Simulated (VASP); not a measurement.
# MnTeP3 (Pm-3m) in VASP: further runs

The runs below take MnTeP3 through single point, relaxation of cell and atoms, with PBE, revPBE.

All numbers are computed with VASP 6.6.1; they aren't measurements. Logs are shortened: lines on timing, memory, paths and dates and some standing lists are left out, and cuts for length are marked.

**1. The cell of the first run**

Symmetry: Pm-3m, No. 221, cubic system. Conventional cell: a = 4.453 Å, b = 4.453 Å, c = 4.453 Å, α = 90.00°, β = 90.00°, γ = 90.00°. Mn (site symmetry m-3m) has 6 P at 2.23 Å within 2.9 Å. Te (site symmetry m-3m) has 12 P at 3.15 Å and 8 Mn at 3.86 Å within 4.1 Å. Within 2.9 Å of P (site symmetry 4/mmm) lie 2 Mn at 2.23 Å.

The cell was built from a structure type or drawn by symmetry, and may not be a known phase.

**2. Single point, PBE**

File INCAR:

```
PREC = Accurate ; ENCUT = 520
EDIFF = 1E-6 ; ISMEAR = 0
SIGMA = 0.1 ; LREAL = False
LASPH = True ; NELM = 100
ALGO = Normal ; ISIF = 2
LWAVE = False ; LCHARG = False
GGA = PE ; NBANDS = 25
```

File KPOINTS:

```
regular mesh
0
Gamma
  8 8 8
```

File POSCAR:

```
MnTeP3
1.0
    4.4529554377      0.0000000000      0.0000000000
    0.0000000000      4.4529554377      0.0000000000
    0.0000000000      0.0000000000      4.4529554377
Mn Te P
1 1 3
Direct
    0.5000000000      0.5000000000      0.5000000000
    0.0000000000      0.0000000000      0.0000000000
    0.0000000000      0.5000000000      0.5000000000
    0.5000000000      0.0000000000      0.5000000000
    0.5000000000      0.5000000000      0.0000000000
```

Potentials or basis: VASP PAW PBE potentials, release 64 (Mn_pv, Te, P).

The run is started by

```bash
cat potpaw_PBE.64/Mn_pv/POTCAR potpaw_PBE.64/Te/POTCAR potpaw_PBE.64/P/POTCAR > POTCAR
mpirun -np 1 vasp_std > vasp.out
```

OUTCAR:

```text
PREC = Accurate
   ENCUT = 520
   EDIFF = 1E-6
   ISMEAR = 0
   LREAL = False
   LASPH = True
   NELM = 100
   ISIF = 2
   GGA = PE

 ion  position               nearest neighbor table
   1  0.500  0.500  0.500-   3 2.23   4 2.23   5 2.23   5 2.23   4 2.23   3 2.23
   2  0.000  0.000  0.000-   3 3.15   4 3.15   5 3.15   3 3.15   4 3.15   3 3.15   5 3.15   3 3.15
                             4 3.15   5 3.15   4 3.15   5 3.15
   3  0.000  0.500  0.500-   1 2.23   1 2.23   2 3.15   2 3.15   2 3.15   2 3.15
   4  0.500  0.000  0.500-   1 2.23   1 2.23   2 3.15   2 3.15   2 3.15   2 3.15
   5  0.500  0.500  0.000-   1 2.23   1 2.23   2 3.15   2 3.15   2 3.15   2 3.15

  LATTYP: Found a simple cubic cell.
 ALAT       =     4.4529554377

  Lattice vectors:

 A1 = (   4.4529554377,   0.0000000000,   0.0000000000)
 A2 = (   0.0000000000,   4.4529554377,   0.0000000000)
 A3 = (   0.0000000000,   0.0000000000,   4.4529554377)

Analysis of symmetry for initial positions (statically):
=====================================================================
 Subroutine PRICEL returns:
 Original cell was already a primitive cell.

 Routine SETGRP: Setting up the symmetry group for a
 simple cubic supercell.

 Subroutine GETGRP returns: Found 48 space group operations
 (whereof 48 operations were pure point group operations)
 out of a pool of 48 trial point group operations.

The static configuration has the point symmetry O_h .

Analysis of symmetry for dynamics (positions and initial velocities):
=====================================================================
 Subroutine PRICEL returns:
 Original cell was already a primitive cell.

 Routine SETGRP: Setting up the symmetry group for a
 simple cubic supercell.

 Subroutine GETGRP returns: Found 48 space group operations
 (whereof 48 operations were pure point group operations)
 out of a pool of 48 trial point group operations.

The dynamic configuration has the point symmetry O_h .

 Subroutine INISYM returns: Found 48 space group operations
 (whereof 48 operations are pure point group operations),
 and found     1 'primitive' translations

----------------------------------------------------------------------------------------

                                     Primitive cell

  volume of cell :      88.2968

  direct lattice vectors                    reciprocal lattice vectors
     4.452955438  0.000000000  0.000000000     0.224569954  0.000000000  0.000000000
     0.000000000  4.452955438  0.000000000     0.000000000  0.224569954  0.000000000
     0.000000000  0.000000000  4.452955438     0.000000000  0.000000000  0.224569954

  length of vectors
     4.452955438  4.452955438  4.452955438     0.224569954  0.224569954  0.224569954

  position of ions in fractional coordinates (direct lattice)
     0.500000000  0.500000000  0.500000000
     0.000000000  0.000000000  0.000000000
     0.000000000  0.500000000  0.500000000
     0.500000000  0.000000000  0.500000000
     0.500000000  0.500000000  0.000000000

  ion indices of the primitive-cell ions
   primitive index   ion index
                 1           1
                 2           2
                 3           3
                 4           4
                 5           5

----------------------------------------------------------------------------------------

 KPOINTS: regular mesh

Automatic generation of k-mesh.
 Grid dimensions read from file:
 generate k-points for:    8    8    8

 Generating k-lattice:

  Cartesian coordinates                     Fractional coordinates (reciprocal lattice)
     0.028071244  0.000000000  0.000000000     0.125000000  0.000000000  0.000000000
     0.000000000  0.028071244  0.000000000     0.000000000  0.125000000  0.000000000
     0.000000000  0.000000000  0.028071244     0.000000000  0.000000000  0.125000000

  Length of vectors
     0.028071244  0.028071244  0.028071244

  Shift w.r.t. Gamma in fractional coordinates (k-lattice)
     0.000000000  0.000000000  0.000000000

 Subroutine IBZKPT returns following result:
 ===========================================

 Found     35 irreducible k-points:

 Following reciprocal coordinates:
            Coordinates               Weight
  0.000000  0.000000  0.000000      1.000000
  0.125000  0.000000  0.000000      6.000000
  0.250000  0.000000  0.000000      6.000000
  0.375000  0.000000  0.000000      6.000000
  0.500000  0.000000  0.000000      3.000000
  0.125000  0.125000  0.000000     12.000000
[... 16 lines left out ...]
  0.375000  0.375000  0.125000     24.000000
  0.500000  0.375000  0.125000     24.000000
 [... further k-points ...]
   k-points           NKPTS =     35   k-points in BZ     NKDIM =     35   number of bands    NBANDS=     25
   number of dos      NEDOS =    301   number of ions     NIONS =      5
   total plane-waves  NPLWV =  46656
   dimension x,y,z NGX =    36 NGY =   36 NGZ =   36
   dimension x,y,z NGXF=    72 NGYF=   72 NGZF=   72
   ions per type =               1   1   3
   NGX,Y,Z   is equivalent  to a cutoff of  13.44, 13.44, 13.44 a.u.
   NGXF,Y,Z  is equivalent  to a cutoff of  26.88, 26.88, 26.88 a.u.
 SYSTEM =  unknown system
   PREC   = accura    normal or accurate (medium, high low for compatibility)
   ISTART =      0    job   : 0-new  1-cont  2-samecut
   ICHARG =      2    charge: 1-file 2-atom 10-const
   ISPIN  =      1    spin polarized calculation?
   LNONCOLLINEAR =      F non collinear calculations
   LSORBIT =      F    spin-orbit coupling
   LASPH  =      T    aspherical Exc in radial PAW
   ENCUT  =  520.0 eV  38.22 Ry    6.18 a.u.   8.28  8.28  8.28*2*pi/ulx,y,z
   NELM   =    100;   NELMIN=  2; NELMDL= -5     # of ELM steps
   EDIFF  = 0.1E-05   stopping-criterion for ELM
   LREAL  =      F    real-space projection
   EDIFFG = 0.1E-04   stopping-criterion for IOM
   NSW    =      0    number of steps for IOM
   IBRION =     -1    ionic relax: 0-MD 1-quasi-New 2-CG
   NFREE  =      0    steps in history (QN), initial steepest desc. (CG)
   ISIF   =      2    stress and relaxation
   ISYM   =      2    0-nonsym 1-usesym 2-fastsym
   POTIM  = 0.5000    time-step for ionic-motion
   TEBEG  =    0.0;   TEEND  =   0.0 temperature during run
   PSTRESS=    0.0 pullay stress
   NELECT =      34.0000    total number of electrons
   NUPDOWN=      -1.0000    fix difference up-down
   EMIN   =  10.00;   EMAX   =-10.00  energy-range for DOS
   EFERMI =   0.00;   METHOD = LEGACY
   ISMEAR =     0;   SIGMA  =   0.10  broadening in eV -4-tet -1-fermi 0-gaus
   EFERMI_NEDOS =   21; number of points for ismear=-14 and -15
   IALGO  =     38    algorithm
   IMIX   =      4    mixing-type and parameters
     AMIX     =   0.40;   BMIX     =  1.00
     AMIX_MAG =   1.60;   BMIX_MAG =  1.00
  volume/ion in A,a.u.               =      17.66       119.17
  Fermi-wavevector in a.u.,A,eV,Ry     =   1.191021  2.250704 19.300289  1.418531
  Thomas-Fermi vector in A             =   2.327092
   LORBIT       =      0    0 simple, 1 ext, 2 COOP (PROOUT), +10 PAW based schemes
   GGA     = PE    functional components
   LHFCALC =     F    Hartree Fock is set to
   AEXX    =    0.0000 exact exchange contribution
   IVDW    =     0    specifies the selected vdW correction
   LEPSILON=     F    determine dielectric tensor
   LRPA    =     F    only Hartree local field effects (RPA)
 non-spin polarized calculation
 Gauss-broadening in eV      SIGMA  =   0.10
  energy-cutoff  :      520.00
  volume of cell :       88.30
 maximum number of plane-waves:      2408
 NGX is ok and might be reduce to    36
   NGX = 17   NGY = 17   NGZ = 17

 number of electron      33.9999994 magnetization

 Free energy of the ion-electron system (eV)
  ---------------------------------------------------
  ext. energy  EPLUGINS =         0.00000000
  ---------------------------------------------------
  free energy    TOTEN  =       -26.37997370 eV

  energy without entropy =      -26.35646090  energy(sigma->0) =      -26.36821730

 E-fermi :   8.2685     XC(G=0): -10.9762

 val. band max:        8.2580875235   @ k =   0.3750   0.2500   0.2500
 cond. band min:       8.2796430259   @ k =   0.2500   0.1250   0.1250
 fundamental gap:      0.0215555024
 Fermi energy:         8.2685054401

 k-point     1 :       0.0000    0.0000    0.0000
  band No.  band energies     occupation
      1     -39.8971      2.00000
      2     -39.8971      2.00000
      3     -39.8971      2.00000
      4      -5.9150      2.00000
      5      -1.3198      2.00000
      6      -1.3198      2.00000
[... 17 lines left out ...]
     24      11.8049      0.00000
     25      12.6832      0.00000

 k-point     2 :       0.1250    0.0000    0.0000
  band No.  band energies     occupation
      1     -39.8974      2.00000
      2     -39.8971      2.00000
      3     -39.8971      2.00000
      4      -5.8074      2.00000
      5      -1.6071      2.00000
      6      -1.2998      2.00000
[... 17 lines left out ...]
     24      11.5700      0.00000
     25      12.9555      0.00000

 k-point     3 :       0.2500    0.0000    0.0000
  band No.  band energies     occupation
      1     -39.8979      2.00000
      2     -39.8971      2.00000
      3     -39.8971      2.00000
      4      -5.4876      2.00000
      5      -2.4455      2.00000
      6      -1.2502      2.00000
[... 552 lines left out ...]
 k-point    23 :       0.3750    0.3750    0.1250
  band No.  band energies     occupation
      1     -39.8984      2.00000
      2     -39.8984      2.00000
      3     -39.8973      2.00000
      4      -3.9779      2.00000
      5      -2.7152      2.00000
      6      -2.3467      2.00000
[... 17 lines left out ...]
     24      13.2054      0.00000
     25      14.8830      0.00000

 k-point    24 :       0.5000    0.3750    0.1250
  band No.  band energies     occupation
      1     -39.8987      2.00000
      2     -39.8984      2.00000
      3     -39.8973      2.00000
      4      -3.4489      2.00000
      5      -3.2114      2.00000
      6      -2.0243      2.00000
[... 17 lines left out ...]
     24      13.3990      0.00000
     25      15.6088      0.00000

 [... further k-points ...]

------------------------ aborting loop because EDIFF is reached ----------------------------------------

  FORCE on cell =-STRESS in cart. coord.  units (eV):
  Direction    XX          YY          ZZ          XY          YZ          ZX
  --------------------------------------------------------------------------------------
  -------------------------------------------------------------------------------------
  Total       -0.0366557     -0.0366557     -0.0366557     -0.0000000     -0.0000000      0.0000000
  in kB       -0.6651308     -0.6651308     -0.6651308     -0.0000000     -0.0000000      0.0000000
  external PRESSURE =      -0.6651308 kB  Pullay stress =       0.0000000 kB

 VOLUME and BASIS-vectors are now :
 -----------------------------------------------------------------------------
  energy-cutoff  :      520.00
  volume of cell :       88.30
      direct lattice vectors                 reciprocal lattice vectors
     4.452955438  0.000000000  0.000000000     0.224569954  0.000000000  0.000000000
     0.000000000  4.452955438  0.000000000     0.000000000  0.224569954  0.000000000
     0.000000000  0.000000000  4.452955438     0.000000000  0.000000000  0.224569954

 POSITION                                       TOTAL-FORCE (eV/Angst)
 -----------------------------------------------------------------------------------
      2.22648      2.22648      2.22648         0.000000      0.000000      0.000000
      0.00000      0.00000      0.00000         0.000000      0.000000      0.000000
      0.00000      2.22648      2.22648         0.000000      0.000000      0.000000
      2.22648      0.00000      2.22648         0.000000      0.000000      0.000000
      2.22648      2.22648      0.00000         0.000000      0.000000      0.000000
 -----------------------------------------------------------------------------------
    total drift:                                0.000000      0.000000      0.000000

  FREE ENERGIE OF THE ION-ELECTRON SYSTEM (eV)
  ---------------------------------------------------
  free  energy   TOTEN  =       -26.3799736957 eV

  energy  without entropy=      -26.3564608959  energy(sigma->0) =      -26.36821730
```

Run time: 62 s. Hardware: 1 thread of Intel Xeon Platinum 8488C (Sapphire Rapids), shared host; peak memory 0.25 GiB.

What came out:

| Quantity | Value |
| --- | --- |
| Free energy | -26.3800 eV |
| Pressure | -0.1 GPa |
| Band gap on the k mesh | zero (bands 17 and 18 overlap by 2.50 eV) |

Levels at points of the mesh, in eV from the Fermi level:
| k point | band 15 | band 16 | band 17 | band 18 | band 19 | band 20 |
| --- | --- | --- | --- | --- | --- | --- |
| (0.00, 0.00, 0.00) | -0.61 | -0.61 | -0.49 | -0.49 | -0.49 | -0.12 |
| (0.50, 0.00, 0.00) | -1.59 | -0.68 | -0.68 | -0.37 | 0.07 | 0.59 |
| (0.50, 0.50, 0.00) | -2.75 | -1.96 | 0.61 | 0.86 | 0.88 | 0.88 |
| (0.50, 0.50, 0.50) | -0.65 | -0.65 | 1.99 | 1.99 | 1.99 | 3.78 |

Caveat: spin-orbit coupling is left out, which moves the levels of the heavy elements; the run has no spin polarisation. Spin polarisation is off, so any magnetic state and its effect on volume and gap are missing.

(Continued in part 2 of 3.)
